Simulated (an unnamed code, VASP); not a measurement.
# Te (Tellurium): VASP beside the unnamed code, part 2 of 2

Aim: how closely do two programs agree when they are given the same cell, functional and k mesh? The structure shown is the end of the unnamed-code relaxation below.

VASP 6.6.1 and the unnamed code.

So far. Step 6 (VASP: single point, LDA, pair 2): The run ends at a pressure of -1.16 GPa, with forces up to 0.028 eV/Å.

## 7. Side by side

What differs besides the data sets and the points named for the pairs above, as far as they apply: the data sets hold 48 valence electrons in the unnamed code (on its PAW soft_1 files) and 18 in VASP. Total energies have different zeros and are not compared.

Compared:

```csv
quantity,unnamed code,VASP,difference
pressure (GPa),-1.26,-1.16,-0.10
```

The largest component of a force difference here is 28 meV/Å.

## 8. The unnamed code: relaxation, LDA

This run makes the geometry at which the two programs are then compared. The cell compared in this pair holds 99.59 Å³, against 97.71 Å³ for the pair before.

The structure compared here is the end of the unnamed-code relaxation.

The input, input.yaml:

```yaml
crystal:
  lattice:
    - [4.3897265979, 0.0, 0.0]
    - [-2.1948632989, 3.8016147495, 0.0]
    - [0.0, 0.0, 5.967467666]
  atoms:
    - { symbol: Te, position: [0.2790382617, 0.0, 0.3333333333] }
    - { symbol: Te, position: [0.0, 0.2790382617, 0.6666666667] }
    - { symbol: Te, position: [0.7209617383, 0.7209617383, 0.0] }
kpoints:
  mp_grid: { grid: [12, 12, 8] }
hamiltonian:
  xc: lda
  pseudopotentials: { kind: paw, paw: { folder: soft_1 }, xc_functional: pbe }
scf:
  occupations: { method: methfessel_paxton, width: 0.2 }
output:
  forces: true
  stress: true
  eigenvalues: true
relax:
  adjacent_minimum: "off"
  f_tol: 0.001
  max_steps: 60
  cell: { stress_tol: 0.01, fix: [volume] }
```

Run with:

```console
$ dft run input.yaml --threads 4 --pin off --max-ram 10240MiB --backend cpu --events-out ev --progress --plain --runs-dir out
```

Numbers of over 12 decimals in the logs are rounded to 6 here.

What it wrote:

```text
[...]
Crystal: 3 atoms, lattice volume = 99.585 Å³
Basis set: ecut = 420 eV, 1945 PW (Γ)
Bands: 29, of which v1, the nominal top of the filled ones, is band 24 counted from 1 (23 counted from 0)
Symmetry: 6 space group operations
[...]
k-points: 131 of 1152 (time reversal used)
[...]
cell:  # Å, volume = 99.5854 Å³
    - [4.403920, -2.8960894840647014e-11, -5.235777376635058e-19]
    - [-2.201960, 3.813907, -5.235777376575527e-19]
    - [-7.1176032276224e-19, -1.2328050418077554e-18, 5.929064]
  atoms:
    - { symbol: Te, position: [0.275393, 0, 0.333333] }
    - { symbol: Te, position: [-2.7540082663816742e-17, 0.275393, 0.666667] }
    - { symbol: Te, position: [0.724607, 0.724607, 1.9846136197244655e-19] }
[key lines of the parts left out:]
SCF converged after 5 iterations
Free energy (F): -20481.782015 eV
Fermi energy:    8.937631 eV
P = ⅓ Tr σ = -1.7364 GPa (-17.364 kbar)
```

It took 36 s on 4 threads of Arm Neoverse V2, shared host; peak memory 0.57 GiB.

## 9. VASP: single point, LDA, pair 3

The same cell, functional (in two slightly different forms), mesh and smearing now go to VASP, with its own data sets.

The input, INCAR:

```
SYSTEM = Te
PREC = Accurate
ENCUT = 500
EDIFF = 1E-06
NELM = 120
ISMEAR = 1
SIGMA = 0.2
LREAL = .FALSE.
ALGO = Normal
GGA = CA
NBANDS = 15
LORBIT = 11
LWAVE = .FALSE.
LCHARG = .FALSE.
ISIF = 2
LASPH = .TRUE.
GGA_COMPAT = .FALSE.
KPAR = 2
```

The input, POSCAR:

```
Te
1.0
    4.4039202010      0.0000000000      0.0000000000
   -2.2019601005      3.8139067704      0.0000000000
    0.0000000000      0.0000000000      5.9290639837
Te
3
Direct
    0.2753931604      0.0000000000      0.3333333333
    0.0000000000      0.2753931604      0.6666666667
    0.7246068396      0.7246068396      0.0000000000
```

The input, KPOINTS:

```
Automatic mesh
0
Gamma
12 12 8
0 0 0
```

PAW data sets: Te (LDA family, release 64).

Run with:

```console
$ mpirun -np 2 vasp_std
```

What it wrote:

```text
[... set-up lines as in an earlier step ...]
 entering main loop
       N       E                     dE             d eps       ncg     rms          rms(c)
DAV:   1     0.723734915703E+02    0.72373E+02   -0.63864E+03  3930   0.933E+02
DAV:   2    -0.646463042540E+01   -0.78838E+02   -0.75114E+02  5312   0.139E+02
DAV:   3    -0.113331771897E+02   -0.48685E+01   -0.48253E+01  4651   0.396E+01
DAV:   4    -0.114219122096E+02   -0.88735E-01   -0.88710E-01  5828   0.628E+00
[...]
DAV:   9    -0.113778026300E+02   -0.18319E-04   -0.18741E-04  5477   0.968E-02    0.728E-02
DAV:  10    -0.113777973075E+02    0.53225E-05   -0.20475E-05  4868   0.284E-02    0.764E-03
DAV:  11    -0.113777969543E+02    0.35321E-06   -0.24849E-06  4300   0.101E-02
   1 F= -.11377797E+02 E0= -.11378562E+02  d E =0.229618E-02
```

Parts of OUTCAR (step 9):

```text
  Total       -1.0316157     -1.0316157     -0.9989129      0.0000000     -0.0000000      0.0000000
  in kB      -16.5971256    -16.5971256    -16.0709867      0.0000000     -0.0000000      0.0000000
  external PRESSURE =     -16.4217460 kB  Pullay stress =       0.0000000 kB

 POSITION                                       TOTAL-FORCE (eV/Angst)
 -----------------------------------------------------------------------------------
      1.21281      0.00000      1.97635         0.029942     -0.000000     -0.000000
     -0.60640      1.05032      3.95271        -0.014971      0.025930      0.000000
      1.59556      2.76358      0.00000        -0.014971     -0.025930      0.000000
 -----------------------------------------------------------------------------------
    total drift:                                0.000000      0.000000     -0.000000

  FREE ENERGIE OF THE ION-ELECTRON SYSTEM (eV)
  ---------------------------------------------------
  free  energy   TOTEN  =       -11.3777969543 eV

  energy  without entropy=      -11.3800931372  energy(sigma->0) =      -11.37856235

[... 1 part as in an earlier step ...]

[... 2 further parts left out ...]
[key lines of the parts left out:]
E-fermi :   6.0758
```

Methfessel-Paxton smearing is not meant for a cell with a gap.

## 10. Side by side

What differs besides the data sets and the points named for the pairs above, as far as they apply: the data sets hold 48 valence electrons in the unnamed code (on its PAW soft_1 files) and 18 in VASP. Total energies have different zeros and are not compared.

The two programs side by side:

```csv
quantity,unnamed code,VASP,difference
pressure (GPa),-1.74,-1.64,-0.09
```

The largest component of a force difference here is 30 meV/Å. Our record labels this cell a metal in the unnamed code alone; each run is judged by its own test, so with a small gap or wide smearing the label says little about the levels.

## 11. Results

```json
{
  "r.m.s. force difference (single point, LDA, pair 1)": "16 meV/Å",
  "r.m.s. force difference (single point, LDA, pair 2)": "16 meV/Å",
  "r.m.s. force difference (single point, LDA, pair 3)": "17 meV/Å"
}
```

**Reading.** The r.m.s. force difference is 17 meV/Å (single point, LDA, pair 3), beyond the 12 meV/Å picked in this series as the mark of a large difference. The data sets hold unlike numbers of valence electrons (48 in the unnamed code and 18 in VASP), so part of the differences may come from the potentials. What causes the difference of the single point, LDA, pair 1 pair stays open here. What causes the difference of the single point, LDA, pair 2 pair stays open here. What causes the difference of the single point, LDA, pair 3 pair stays open here. 3 further pairs of this series are not shown here. Such differences can come from data sets, numerical settings and the points named under the comparisons, not from the functional's error against experiment.

[Lines on the potential files, build, host, timing and source positions are cut from VASP's logs without a mark.]

[Logs are printed without paths, hosts, clocks, repeated set-up lines and the standing remarks that a program may print on its own settings, such as how far it seeks lower states.]

[Hosts, paths, dates, database ids (printed as entryN), source tags and the programs' standing remarks are cut or masked in the printed files.]

[VASP runs that did not converge can be left out without a line of their own.]
